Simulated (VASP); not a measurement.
# Sr8Li7Sb8 (a cell with a defect) in VASP: single point with PBE

Aim: the single point of Sr8Li7Sb8 (a cell with a defect) with PBE.

Program: VASP 6.6.1. These are calculated values, not measurements. Logs are shortened: lines on timing, memory, paths and dates and some standing lists are left out, and cuts for length are marked.

**1. The cell of the first run**

The cell holds a defect, 23 atoms: a = 8.094 Å, b = 9.693 Å, c = 8.508 Å, α = 90.00°, β = 90.00°, γ = 90.00°.

**2. Single point, PBE**

File INCAR:

```
PREC = Accurate
ENCUT = 650
EDIFF = 1E-6
ISMEAR = 0
SIGMA = 0.1
LREAL = False
LASPH = True
NELM = 120
ALGO = Normal
ISIF = 2
LWAVE = False
LCHARG = True
GGA = PE
LELF = True
LVHAR = True
NBANDS = 88
GGA_COMPAT = False
```

File KPOINTS:

```
Automatic mesh
0
Gamma
  2 2 2
```

File POSCAR:

```
Sr8Li7Sb8
1.0
    8.0944340000      0.0000000000      0.0000000000
    0.0000000000      9.6934760000      0.0000000000
    0.0000000000      0.0000000000      8.5081320000
Sr Li Sb
8 7 8
Direct
   -0.0015295696      0.1254925478      0.2960956647
    0.4965240312      0.3829582907      0.8105854493
    0.5030244239      0.1181754615      0.1903963173
    1.0010776541      0.3756457436      0.7048936241
    0.0083346161      0.6274977108      0.2913031909
    0.5031941702      0.8880221089      0.7780991174
    0.4963530495      0.6131090643      0.2228899364
    0.9912118624      0.8736341845      0.7096873908
    0.1498495139      0.1234115605      0.9278967463
    0.8496912817      0.3777208506      0.0730973614
    0.4997707066      0.2505644002      0.5004895317
    0.3355044961      0.8763846942      0.4241750128
    0.1674845950      0.6266430123      0.9216590669
    0.8320560771      0.8744918747      0.0793306921
    0.6640374114      0.6247518434      0.5768176845
    0.2526998182      0.1160796189      0.6053648439
    0.2172014745      0.3737534399      0.0873712350
    0.7823459923      0.1273816534      0.9136164084
    0.7468460426      0.3850569187      0.3956296165
    0.2825960407      0.6278806488      0.5976556311
    0.2237905702      0.8734800602      0.0937413759
    0.7757591204      0.6276507003      0.9072500286
    0.7169500672      0.8732524845      0.4033336577
```

Potentials or basis: VASP PAW PBE potentials, release 64 (Sr_sv, Li_sv, Sb).

Started as:

```console
$ cat potpaw_PBE.64/Sr_sv/POTCAR potpaw_PBE.64/Li_sv/POTCAR potpaw_PBE.64/Sb/POTCAR > POTCAR
$ mpirun -np 1 vasp_std > vasp.out
```

OUTCAR:

```text
PREC = Accurate
   ENCUT = 650
   EDIFF = 1E-6
   ISMEAR = 0
   LREAL = False
   LASPH = True
   NELM = 120
   ISIF = 2
   GGA = PE

 ion  position               nearest neighbor table
   1  0.998  0.125  0.296-  10 3.32  14 3.34  16 3.34  19 3.35   9 3.36  23 3.46  17 3.48  21 3.50
                            18 3.69  12 3.80   3 4.11   3 4.18   4 4.24   8 4.28   5 4.83   5 4.87
   2  0.497  0.383  0.811-  11 2.93  17 3.27  15 3.36  22 3.38  20 3.45  18 3.50  10 3.63  13 3.68
                            16 3.69  19 4.07   4 4.11   3 4.13   7 4.16   4 4.18   6 4.81   6 4.90
   3  0.503  0.118  0.190-  11 2.93  18 3.27  12 3.36  21 3.38  23 3.45  17 3.50   9 3.63  14 3.68
                            19 3.69  16 4.07   1 4.11   2 4.13   6 4.16   1 4.18   7 4.81   7 4.90
   4  0.001  0.376  0.705-   9 3.32  13 3.34  19 3.34  16 3.35  10 3.36  20 3.46  18 3.48  22 3.50
                            17 3.69  15 3.80   2 4.11   2 4.18   1 4.24   5 4.28   8 4.83   8 4.87
   5  0.008  0.627  0.291-  19 3.28  10 3.31  14 3.32  13 3.40  21 3.40  20 3.42  17 3.45  23 3.49
                            15 3.70  12 3.76  22 3.77   7 4.00   7 4.19   4 4.28   8 4.29   1 4.83
   6  0.503  0.888  0.778-  12 3.30  15 3.34  16 3.34  18 3.44  20 3.45  21 3.51  22 3.53  23 3.63
                            14 3.70   8 4.00   3 4.16   8 4.19   7 4.63   2 4.81   2 4.90
   7  0.496  0.613  0.223-  15 3.30  12 3.34  19 3.34  17 3.44  23 3.45  22 3.51  21 3.53  20 3.63
                            13 3.70   5 4.00   2 4.16   5 4.19   6 4.63   3 4.81   3 4.90
   8  0.991  0.874  0.710-  16 3.28   9 3.31  13 3.32  14 3.40  22 3.40  23 3.42  18 3.45  20 3.49
                            12 3.70  15 3.76  21 3.77   6 4.00   6 4.19   1 4.28   5 4.29   4 4.83
   9  0.150  0.123  0.928-  17 2.83  21 2.87  16 2.87  18 2.98   8 3.31   4 3.32   1 3.36   3 3.63

  10  0.850  0.378  0.073-  18 2.83  22 2.87  19 2.87  17 2.98   5 3.31   1 3.32   4 3.36   2 3.63

  11  0.500  0.251  0.500-  16 2.55  19 2.55   3 2.93   2 2.93
  12  0.336  0.876  0.424-  20 2.86  16 2.87  21 2.95  23 3.09   6 3.30   7 3.34   3 3.36   8 3.70
                             5 3.76   1 3.80
  13  0.167  0.627  0.922-  21 2.84  17 2.86  20 2.91  22 3.17   8 3.32   4 3.34   5 3.40   2 3.68
                             7 3.70
  14  0.832  0.874  0.079-  22 2.84  18 2.86  23 2.91  21 3.17   5 3.32   1 3.34   8 3.40   3 3.68
                             6 3.70
  15  0.664  0.625  0.577-  23 2.86  19 2.87  22 2.95  20 3.09   7 3.30   6 3.34   2 3.36   5 3.70
                             8 3.76   4 3.80
  16  0.253  0.116  0.605-  11 2.55  12 2.87   9 2.87   8 3.28   6 3.34   1 3.34   4 3.35   2 3.69
                             3 4.07
  17  0.217  0.374  0.087-   9 2.83  13 2.86  10 2.98   2 3.27   7 3.44   5 3.45   1 3.48   3 3.50
                             4 3.69
  18  0.782  0.127  0.914-  10 2.83  14 2.86   9 2.98   3 3.27   6 3.44   8 3.45   4 3.48   2 3.50
                             1 3.69
  19  0.747  0.385  0.396-  11 2.55  15 2.87  10 2.87   5 3.28   7 3.34   4 3.34   1 3.35   3 3.69
                             2 4.07
  20  0.283  0.628  0.598-  12 2.86  13 2.91  15 3.09   5 3.42   6 3.45   2 3.45   4 3.46   8 3.49
                             7 3.63
  21  0.224  0.873  0.094-  13 2.84   9 2.87  12 2.95  14 3.17   3 3.38   5 3.40   1 3.50   6 3.51
                             7 3.53   8 3.77
  22  0.776  0.628  0.907-  14 2.84  10 2.87  15 2.95  13 3.17   2 3.38   8 3.40   4 3.50   7 3.51
                             6 3.53   5 3.77
  23  0.717  0.873  0.403-  15 2.86  14 2.91  12 3.09   8 3.42   7 3.45   3 3.45   1 3.46   5 3.49
                             6 3.63

  LATTYP: Found a simple orthorhombic cell.
 ALAT       =     8.0944340000
 B/A-ratio  =     1.0511089472
 C/A-ratio  =     1.1975483400

  Lattice vectors:

 A1 = (  -8.0944340000,   0.0000000000,   0.0000000000)
 A2 = (   0.0000000000,   0.0000000000,   8.5081320000)
 A3 = (   0.0000000000,   9.6934760000,   0.0000000000)

Analysis of symmetry for initial positions (statically):
=====================================================================
 Subroutine PRICEL returns:
 Original cell was already a primitive cell.

 Routine SETGRP: Setting up the symmetry group for a
 simple orthorhombic supercell.

 Subroutine GETGRP returns: Found  1 space group operations
 (whereof  1 operations were pure point group operations)
 out of a pool of  8 trial point group operations.

The static configuration has the point symmetry C_1 .

Analysis of symmetry for dynamics (positions and initial velocities):
=====================================================================
 Subroutine PRICEL returns:
 Original cell was already a primitive cell.

 Routine SETGRP: Setting up the symmetry group for a
 simple orthorhombic supercell.
[... 87 lines left out ...]
     0.061770842  0.000000000  0.000000000     0.500000000  0.000000000  0.000000000
     0.000000000  0.051581084  0.000000000     0.000000000  0.500000000  0.000000000
     0.000000000  0.000000000  0.058767306     0.000000000  0.000000000  0.500000000

  Length of vectors
     0.061770842  0.051581084  0.058767306

  Shift w.r.t. Gamma in fractional coordinates (k-lattice)
     0.000000000  0.000000000  0.000000000

 Subroutine IBZKPT returns following result:
 ===========================================

 Found      8 irreducible k-points:

 Following reciprocal coordinates:
            Coordinates               Weight
  0.000000  0.000000  0.000000      1.000000
  0.500000  0.000000  0.000000      1.000000
  0.000000  0.500000  0.000000      1.000000
  0.500000  0.500000  0.000000      1.000000
  0.000000  0.000000  0.500000      1.000000
  0.500000  0.000000  0.500000      1.000000
  0.000000  0.500000  0.500000      1.000000
  0.500000  0.500000  0.500000      1.000000
   k-points           NKPTS =      8   k-points in BZ     NKDIM =      8   number of bands    NBANDS=     88
   number of dos      NEDOS =    301   number of ions     NIONS =     23
   total plane-waves  NPLWV = 423360
   dimension x,y,z NGX =    70 NGY =   84 NGZ =   72
   dimension x,y,z NGXF=   140 NGYF=  168 NGZF=  144
   ions per type =               8   7   8
   NGX,Y,Z   is equivalent  to a cutoff of  14.38, 14.41, 14.07 a.u.
   NGXF,Y,Z  is equivalent  to a cutoff of  28.75, 28.81, 28.14 a.u.
 SYSTEM =  unknown system
   PREC   = accura    normal or accurate (medium, high low for compatibility)
   ISTART =      0    job   : 0-new  1-cont  2-samecut
   ICHARG =      2    charge: 1-file 2-atom 10-const
   ISPIN  =      1    spin polarized calculation?
   LNONCOLLINEAR =      F non collinear calculations
   LSORBIT =      F    spin-orbit coupling
   LASPH  =      T    aspherical Exc in radial PAW
   ENCUT  =  650.0 eV  47.77 Ry    6.91 a.u.  16.83 20.15 17.69*2*pi/ulx,y,z
   NELM   =    120;   NELMIN=  2; NELMDL= -5     # of ELM steps
   EDIFF  = 0.1E-05   stopping-criterion for ELM
   LREAL  =      F    real-space projection
   EDIFFG = 0.1E-04   stopping-criterion for IOM
   NSW    =      0    number of steps for IOM
   IBRION =     -1    ionic relax: 0-MD 1-quasi-New 2-CG
   NFREE  =      0    steps in history (QN), initial steepest desc. (CG)
   ISIF   =      2    stress and relaxation
   ISYM   =      2    0-nonsym 1-usesym 2-fastsym
   POTIM  = 0.5000    time-step for ionic-motion
   TEBEG  =    0.0;   TEEND  =   0.0 temperature during run
   PSTRESS=    0.0 pullay stress
   NELECT =     141.0000    total number of electrons
   NUPDOWN=      -1.0000    fix difference up-down
   EMIN   =  10.00;   EMAX   =-10.00  energy-range for DOS
   EFERMI =   0.00;   METHOD = LEGACY
   ISMEAR =     0;   SIGMA  =   0.10  broadening in eV -4-tet -1-fermi 0-gaus
   EFERMI_NEDOS =   21; number of points for ismear=-14 and -15
   IALGO  =     38    algorithm
   IMIX   =      4    mixing-type and parameters
     AMIX     =   0.40;   BMIX     =  1.00
     AMIX_MAG =   1.60;   BMIX_MAG =  1.00
  volume/ion in A,a.u.               =      29.03       195.87
  Fermi-wavevector in a.u.,A,eV,Ry     =   0.974947  1.842383 12.932639  0.950522
  Thomas-Fermi vector in A             =   2.105448
   LORBIT       =      0    0 simple, 1 ext, 2 COOP (PROOUT), +10 PAW based schemes
   GGA     = PE    functional components
   LHFCALC =     F    Hartree Fock is set to
   AEXX    =    0.0000 exact exchange contribution
   IVDW    =     0    specifies the selected vdW correction
   LEPSILON=     F    determine dielectric tensor
   LRPA    =     F    only Hartree local field effects (RPA)
 non-spin polarized calculation
 Gauss-broadening in eV      SIGMA  =   0.10
  energy-cutoff  :      650.00
  volume of cell :      667.58
 maximum number of plane-waves:     25196
 NGX is ok and might be reduce to    70
   NGX = 33   NGY = 41   NGZ = 35

 number of electron     141.0000019 magnetization

 Free energy of the ion-electron system (eV)
  ---------------------------------------------------
  ext. energy  EPLUGINS =         0.00000000
  ---------------------------------------------------
  free energy    TOTEN  =       -80.02719165 eV

  energy without entropy =      -80.00897014  energy(sigma->0) =      -80.01808089

 E-fermi :   3.1228     XC(G=0):  -8.5971

 val. band max:        3.0243985139   @ k =   0.0000   0.0000   0.5000
 cond. band min:       3.1558529109   @ k =   0.0000   0.5000   0.0000
 fundamental gap:      0.1314543970
 Fermi energy:         3.1228027310

 k-point     1 :       0.0000    0.0000    0.0000
  band No.  band energies     occupation
      1     -43.1556      2.00000
      2     -42.6822      2.00000
      3     -42.6820      2.00000
      4     -42.6807      2.00000
      5     -42.6805      2.00000
      6     -42.6007      2.00000
[... 669 lines left out ...]
     81       5.8071      0.00000
     82       5.9075      0.00000
 [bands above 82 left out]

------------------------ aborting loop because EDIFF is reached ----------------------------------------

  FORCE on cell =-STRESS in cart. coord.  units (eV):
  Direction    XX          YY          ZZ          XY          YZ          ZX
  --------------------------------------------------------------------------------------
  -------------------------------------------------------------------------------------
  Total        0.1730734      0.5250726      3.7468271      1.0182437      1.7996948     -0.1779720
  in kB        0.4153752      1.2601716      8.9923663      2.4437798      4.3192584     -0.4271320
  external PRESSURE =       3.5559710 kB  Pullay stress =       0.0000000 kB

 VOLUME and BASIS-vectors are now :
 -----------------------------------------------------------------------------
  energy-cutoff  :      650.00
  volume of cell :      667.58
      direct lattice vectors                 reciprocal lattice vectors
     8.094434000  0.000000000  0.000000000     0.123541683  0.000000000  0.000000000
     0.000000000  9.693476000  0.000000000     0.000000000  0.103162168  0.000000000
     0.000000000  0.000000000  8.508132000     0.000000000  0.000000000  0.117534613

 POSITION                                       TOTAL-FORCE (eV/Angst)
 -----------------------------------------------------------------------------------
      8.08205      1.21646      2.51922        -0.001988     -0.003814     -0.002051
      4.01908      3.71220      6.89657        -0.004345     -0.006104     -0.001115
      4.07170      1.14553      1.61992         0.004262      0.006117      0.001186
      0.00872      3.64131      5.99733         0.001970      0.003758      0.002165
      0.06746      6.08263      2.47845         0.000195      0.003294      0.001030
      4.07307      8.60802      6.62017         0.003910      0.001566      0.006338
[... 15 lines left out ...]
      6.27933      6.08412      7.71900        -0.000262     -0.007529     -0.001914
      5.80331      8.46485      3.43162        -0.007031      0.007034     -0.002059
 -----------------------------------------------------------------------------------
    total drift:                                0.000210     -0.000691     -0.000174

  FREE ENERGIE OF THE ION-ELECTRON SYSTEM (eV)
  ---------------------------------------------------
  free  energy   TOTEN  =       -80.0271916460 eV

  energy  without entropy=      -80.0089701376  energy(sigma->0) =      -80.01808089
```

It took 43 min on 1 thread of Intel Xeon 8259CL, shared host; peak memory 1 GiB.

Results:

```yaml
Free_energy: -80.0272 eV
Pressure: 0.4 GPa
Largest_force: 0.012 eV/Å
Band_gap_on_the_k_mesh: zero (an odd number of electrons rules out a gap without spin polarisation)
```

Forces in eV/Å, atoms in the order of the input:
```
Sr  -0.002 -0.004 -0.002
Sr  -0.004 -0.006 -0.001
Sr   0.004  0.006  0.001
Sr   0.002  0.004  0.002
Sr   0.000  0.003  0.001
Sr   0.004  0.002  0.006
Sr  -0.004 -0.001 -0.006
Sr   0.000 -0.003 -0.001
Li  -0.002  0.001  0.005
Li   0.002 -0.001 -0.005
Li   0.000  0.000  0.000
Li   0.000 -0.002 -0.001
Li  -0.011 -0.003  0.003
Li   0.011  0.003 -0.003
Li   0.001  0.001  0.001
Sb   0.001 -0.001  0.000
Sb   0.009 -0.004 -0.004
Sb  -0.009  0.004  0.004
Sb  -0.001  0.001  0.000
Sb   0.007 -0.007  0.002
Sb   0.000  0.008  0.002
Sb   0.000 -0.008 -0.002
Sb  -0.007  0.007 -0.002
```

Caveat: the k points lie up to 0.39 Å⁻¹ apart, too coarse for converged energies and pressures of a metal; spin-orbit coupling is left out, which moves the levels of the heavy elements.

The gap in the log of VASP goes by the Fermi energy; the results here count the filled bands.